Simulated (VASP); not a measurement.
# LuPb2 (I4/mmm) in VASP: electric field gradients with LDA

Aim: the electric field gradients of LuPb2 with LDA.

All numbers are computed with VASP 6.6.1; they aren't measurements. Logs are shortened: lines on timing, memory, paths and dates and some standing lists are left out, and cuts for length are marked.

### 1 The cell of the first run

The structure is tetragonal, space group I4/mmm (No. 139). The conventional cell has a = 3.706 Å, b = 3.706 Å, c = 13.120 Å, α = 90.00°, β = 90.00°, γ = 90.00°. Within 4.5 Å of Lu (site symmetry 4/mmm) lie 10 Pb at 3.42 to 4.37 Å and 4 Lu at 3.71 Å. Pb (site symmetry 4mm) has 9 Pb at 3.41 to 4.38 Å and 5 Lu at 3.42 to 4.37 Å within 4.5 Å.

### 2 Electric field gradients, LDA

INCAR

```
SYSTEM = LuPb2
PREC = Accurate ; ENCUT = 520
EDIFF = 1E-8 ; ISMEAR = -1
SIGMA = 0.05 ; LREAL = .FALSE.
LASPH = .TRUE. ; NELM = 100
ALGO = Normal ; ISIF = 2
LWAVE = .FALSE. ; LCHARG = .FALSE.
GGA = CA ; LEFG = .TRUE.
NBANDS = 34
```

KPOINTS

```
regular mesh
0
G
  14 14 14
  0 0 0
```

POSCAR

```
LuPb2
1.0
   -1.8530500000      1.8530500000      6.5600000000
    1.8530500000     -1.8530500000      6.5600000000
    1.8530500000      1.8530500000     -6.5600000000
Lu Pb
1 2
Direct
    0.0000000000      0.0000000000      0.0000000000
    0.3330000000      0.3330000000      0.0000000000
    0.6670000000      0.6670000000      0.0000000000
```

Potentials or basis: VASP PAW PBE potentials, release 64 (Lu, Pb_d).

On the command line:

```bash
$ cat potpaw_PBE.64/Lu/POTCAR potpaw_PBE.64/Pb_d/POTCAR > POTCAR
$ mpirun -np 1 vasp_std > vasp.out
```

OUTCAR:

```text
SYSTEM = LuPb2
   PREC = Accurate
   ENCUT = 520
   EDIFF = 1E-8
   ISMEAR = -1
   LREAL = .FALSE.
   LASPH = .TRUE.
   NELM = 100
   ISIF = 2
   GGA = CA

 ion  position               nearest neighbor table
   1  0.000  0.000  0.000-   3 3.42   3 3.42   2 3.42   3 3.42   2 3.42   2 3.42   3 3.42   2 3.42

   2  0.333  0.333  0.000-   3 3.41   3 3.41   3 3.41   3 3.41   1 3.42   1 3.42   1 3.42   1 3.42

   3  0.667  0.667  0.000-   2 3.41   2 3.41   2 3.41   2 3.41   1 3.42   1 3.42   1 3.42   1 3.42

  LATTYP: Found a body centered tetragonal cell.
 ALAT       =     3.7061000000
 C/A-ratio  =     3.5401095491

  Lattice vectors:

 A1 = (  -1.8530500000,   1.8530500000,   6.5600000000)
 A2 = (   1.8530500000,  -1.8530500000,   6.5600000000)
 A3 = (   1.8530500000,   1.8530500000,  -6.5600000000)

Analysis of symmetry for initial positions (statically):
=====================================================================
 Subroutine PRICEL returns:
 Original cell was already a primitive cell.

 Routine SETGRP: Setting up the symmetry group for a
 body centered tetragonal supercell.

 Subroutine GETGRP returns: Found 16 space group operations
 (whereof 16 operations were pure point group operations)
 out of a pool of 16 trial point group operations.

The static configuration has the point symmetry D_4h.

Analysis of symmetry for dynamics (positions and initial velocities):
=====================================================================
 Subroutine PRICEL returns:
 Original cell was already a primitive cell.

 Routine SETGRP: Setting up the symmetry group for a
 body centered tetragonal supercell.

 Subroutine GETGRP returns: Found 16 space group operations
 (whereof 16 operations were pure point group operations)
 out of a pool of 16 trial point group operations.

The dynamic configuration has the point symmetry D_4h.

 Subroutine INISYM returns: Found 16 space group operations
 (whereof 16 operations are pure point group operations),
 and found     1 'primitive' translations

----------------------------------------------------------------------------------------

                                     Primitive cell

  volume of cell :      90.1028

  direct lattice vectors                    reciprocal lattice vectors
    -1.853050000  1.853050000  6.560000000     0.000000000  0.269825423  0.076219512
     1.853050000 -1.853050000  6.560000000     0.269825423  0.000000000  0.076219512
     1.853050000  1.853050000 -6.560000000     0.269825423  0.269825423  0.000000000

  length of vectors
     7.064077336  7.064077336  7.064077336     0.280383974  0.280383974  0.381590773

  position of ions in fractional coordinates (direct lattice)
     0.000000000  0.000000000  0.000000000
     0.333000000  0.333000000  0.000000000
     0.667000000  0.667000000  0.000000000

  ion indices of the primitive-cell ions
   primitive index   ion index
                 1           1
                 2           2
                 3           3

----------------------------------------------------------------------------------------

 KPOINTS: regular mesh

Automatic generation of k-mesh.
 Grid dimensions read from file:
 generate k-points for:   14   14   14

 Generating k-lattice:

  Cartesian coordinates                     Fractional coordinates (reciprocal lattice)
     0.000000000  0.019273244  0.005444251     0.071428571 -0.000000000  0.000000000
     0.019273244  0.000000000  0.005444251    -0.000000000  0.071428571  0.000000000
     0.019273244  0.019273244  0.000000000     0.000000000  0.000000000  0.071428571

  Length of vectors
     0.020027427  0.020027427  0.027256484

  Shift w.r.t. Gamma in fractional coordinates (k-lattice)
     0.000000000  0.000000000  0.000000000

 Subroutine IBZKPT returns following result:
 ===========================================

 Found    244 irreducible k-points:

 Following reciprocal coordinates:
            Coordinates               Weight
  0.000000  0.000000  0.000000      1.000000
  0.071429  0.000000  0.000000      8.000000
  0.142857  0.000000 -0.000000      8.000000
  0.214286  0.000000  0.000000      8.000000
  0.285714  0.000000  0.000000      8.000000
  0.357143  0.000000 -0.000000      8.000000
[... 16 lines left out ...]
  0.214286  0.142857  0.000000     16.000000
  0.285714  0.142857  0.000000     16.000000
 [... further k-points ...]
   k-points           NKPTS =    244   k-points in BZ     NKDIM =    244   number of bands    NBANDS=     34
   number of dos      NEDOS =    301   number of ions     NIONS =      3
   total plane-waves  NPLWV = 157464
   dimension x,y,z NGX =    54 NGY =   54 NGZ =   54
   dimension x,y,z NGXF=   108 NGYF=  108 NGZF=  108
   ions per type =               1   2
   NGX,Y,Z   is equivalent  to a cutoff of  12.71, 12.71, 12.71 a.u.
   NGXF,Y,Z  is equivalent  to a cutoff of  25.42, 25.42, 25.42 a.u.
 SYSTEM =  LuPb2
   PREC   = accura    normal or accurate (medium, high low for compatibility)
   ISTART =      0    job   : 0-new  1-cont  2-samecut
   ICHARG =      2    charge: 1-file 2-atom 10-const
   ISPIN  =      1    spin polarized calculation?
   LNONCOLLINEAR =      F non collinear calculations
   LSORBIT =      F    spin-orbit coupling
   LASPH  =      T    aspherical Exc in radial PAW
   ENCUT  =  520.0 eV  38.22 Ry    6.18 a.u.  13.13 13.13 13.13*2*pi/ulx,y,z
   NELM   =    100;   NELMIN=  2; NELMDL= -5     # of ELM steps
   EDIFF  = 0.1E-07   stopping-criterion for ELM
   LREAL  =      F    real-space projection
   EDIFFG = 0.1E-06   stopping-criterion for IOM
   NSW    =      0    number of steps for IOM
   IBRION =     -1    ionic relax: 0-MD 1-quasi-New 2-CG
   NFREE  =      0    steps in history (QN), initial steepest desc. (CG)
   ISIF   =      2    stress and relaxation
   ISYM   =      2    0-nonsym 1-usesym 2-fastsym
   POTIM  = 0.5000    time-step for ionic-motion
   TEBEG  =    0.0;   TEEND  =   0.0 temperature during run
   PSTRESS=    0.0 pullay stress
   NELECT =      53.0000    total number of electrons
   NUPDOWN=      -1.0000    fix difference up-down
   EMIN   =  10.00;   EMAX   =-10.00  energy-range for DOS
   EFERMI =   0.00;   METHOD = LEGACY
   ISMEAR =    -1;   SIGMA  =   0.05  broadening in eV -4-tet -1-fermi 0-gaus
   EFERMI_NEDOS =   21; number of points for ismear=-14 and -15
   IALGO  =     38    algorithm
   IMIX   =      4    mixing-type and parameters
     AMIX     =   0.40;   BMIX     =  1.00
     AMIX_MAG =   1.60;   BMIX_MAG =  1.00
  volume/ion in A,a.u.               =      30.03       202.68
  Fermi-wavevector in a.u.,A,eV,Ry     =   1.371684  2.592107 25.599594  1.881517
  Thomas-Fermi vector in A             =   2.497359
   LORBIT       =      0    0 simple, 1 ext, 2 COOP (PROOUT), +10 PAW based schemes
   GGA     = CA    functional components
   LHFCALC =     F    Hartree Fock is set to
   AEXX    =    0.0000 exact exchange contribution
   IVDW    =     0    specifies the selected vdW correction
   LEPSILON=     F    determine dielectric tensor
   LRPA    =     F    only Hartree local field effects (RPA)
 non-spin polarized calculation
  energy-cutoff  :      520.00
  volume of cell :       90.10
 maximum number of plane-waves:      2448
 NGX is ok and might be reduce to    54
   NGX = 27   NGY = 27   NGZ = 27

 number of electron      53.0000006 magnetization

 Free energy of the ion-electron system (eV)
  ---------------------------------------------------
  ext. energy  EPLUGINS =         0.00000000
  ---------------------------------------------------
  free energy    TOTEN  =       -13.99726176 eV

  energy without entropy =      -13.97687814  energy(sigma->0) =      -13.98706995

 E-fermi :   5.3606     XC(G=0): -10.6110

 val. band max:        5.3558941355   @ k =  -0.3571   0.3571   0.0714
 cond. band min:       5.3615251751   @ k =  -0.2143  -0.3571   0.0714
 fundamental gap:      0.0056310396
 Fermi energy:         5.3606246615

 k-point     1 :       0.0000    0.0000    0.0000
  band No.  band energies     occupation
      1     -51.3864      2.00000
      2     -22.2835      2.00000
      3     -22.1137      2.00000
      4     -22.1137      2.00000
      5     -11.4021      2.00000
      6     -11.3229      2.00000
[... 26 lines left out ...]
     33       9.9855      0.00000
     34      10.0595      0.00000
[... 820 lines left out ...]
      4     -22.1312      2.00000
      5     -11.3542      2.00000
      6     -11.3199      2.00000
[... 26 lines left out ...]
     33      10.1235      0.00000
     34      11.0485      0.00000

 [... further k-points ...]
[... 5 lines left out ...]
  --------------------------------------------------------------------------------------
  -------------------------------------------------------------------------------------
  Total       -2.7801125     -2.7801125     -3.5102382      0.0000000     -0.0000000      0.0000000
  in kB      -49.4350349    -49.4350349    -62.4178876      0.0000000     -0.0000000      0.0000000
  external PRESSURE =     -53.7626524 kB  Pullay stress =       0.0000000 kB

 VOLUME and BASIS-vectors are now :
 -----------------------------------------------------------------------------
  energy-cutoff  :      520.00
  volume of cell :       90.10
      direct lattice vectors                 reciprocal lattice vectors
    -1.853050000  1.853050000  6.560000000     0.000000000  0.269825423  0.076219512
     1.853050000 -1.853050000  6.560000000     0.269825423  0.000000000  0.076219512
     1.853050000  1.853050000 -6.560000000     0.269825423  0.269825423  0.000000000

 POSITION                                       TOTAL-FORCE (eV/Angst)
 -----------------------------------------------------------------------------------
      0.00000      0.00000      0.00000         0.000000      0.000000      0.000000
      0.00000      0.00000      4.36896        -0.000000     -0.000000      0.386483
      0.00000      0.00000      8.75104         0.000000      0.000000     -0.386483
 -----------------------------------------------------------------------------------
    total drift:                                0.000000     -0.000000      0.000000

  FREE ENERGIE OF THE ION-ELECTRON SYSTEM (eV)
  ---------------------------------------------------
  free  energy   TOTEN  =       -13.9972617642 eV

  energy  without entropy=      -13.9768781364  energy(sigma->0) =      -13.98706995

 Electric field gradients (V/A^2)
---------------------------------------------------------------------
 ion       V_xx      V_yy      V_zz      V_xy      V_xz      V_yz
---------------------------------------------------------------------
   1     -42.235   -42.235    84.471     0.002     0.002     0.002
   2      33.472    33.472   -66.944     0.001     0.001     0.001
   3      33.472    33.472   -66.944     0.001     0.001     0.001
---------------------------------------------------------------------

 Electric field gradients after diagonalization (V/A^2)
 (convention: |V_zz| > |V_xx| > |V_yy|)
----------------------------------------------------------------------
 ion       V_xx      V_yy      V_zz     asymmetry (V_yy - V_xx)/ V_zz
----------------------------------------------------------------------
   1     -42.238   -42.233    84.471       0.000
   2      33.473    33.471   -66.944       0.000
   3      33.473    33.471   -66.944       0.000
----------------------------------------------------------------------

           NMR quadrupolar parameters

 Cq : quadrupolar parameter    Cq=e*Q*V_zz/h
 eta: asymmetry parameters     (V_yy - V_xx)/ V_zz
 Q  : nuclear electric quadrupole moment in mb (millibarn)
----------------------------------------------------------------------
 ion       Cq(MHz)       eta       Q (mb)
----------------------------------------------------------------------
   1       0.204       0.000       1.000
   2      -0.162       0.000       1.000
   3      -0.162       0.000       1.000
----------------------------------------------------------------------
```

Wall time 32 min (1 thread of Intel Xeon 6975P-C (Granite Rapids), shared host); peak memory 0.82 GiB.

What came out:

| Item | Value |
| --- | --- |
| Free energy | -13.9973 eV |
| Pressure | -5.4 GPa |
| Largest force | 0.386 eV/Å |

Forces on the atoms (eV/Å):
```
Lu   0.000  0.000  0.000
Pb   0.000  0.000  0.386
Pb   0.000  0.000 -0.386
```

Levels at points of the mesh, in eV from the Fermi level:
```csv
k point,band 23,band 24,band 25,band 26,band 27,band 28,band 29,band 30
"(0.00, 0.00, 0.00)",-5.73,-4.35,0.05,0.82,0.82,1.68,2.52,3.88
"(0.50, 0.00, 0.00)",-5.71,-3.92,-3.12,-0.70,0.50,1.26,1.55,2.95
"(0.50, 0.50, 0.00)",-5.71,-3.10,-2.80,-1.48,-1.20,-0.47,0.93,1.25
"(0.50, 0.50, 0.50)",-5.73,-1.68,-0.88,0.05,1.40,1.66,1.66,1.90
```

Electric field gradients, principal values (V/Å²):
```
atom    least   middle  greatest (by size)
1 Lu  -42.233  -42.238              84.471
2 Pb   33.471   33.473             -66.944
3 Pb   33.471   33.473             -66.944
```

Caveat: without QUAD_EFG the Cq values of the log hold for a quadrupole moment of 1 mb, not for the nuclei; the PAW data sets were made with another functional, which shifts forces and pressure a little; spin-orbit coupling is left out, which moves the levels of the heavy elements.
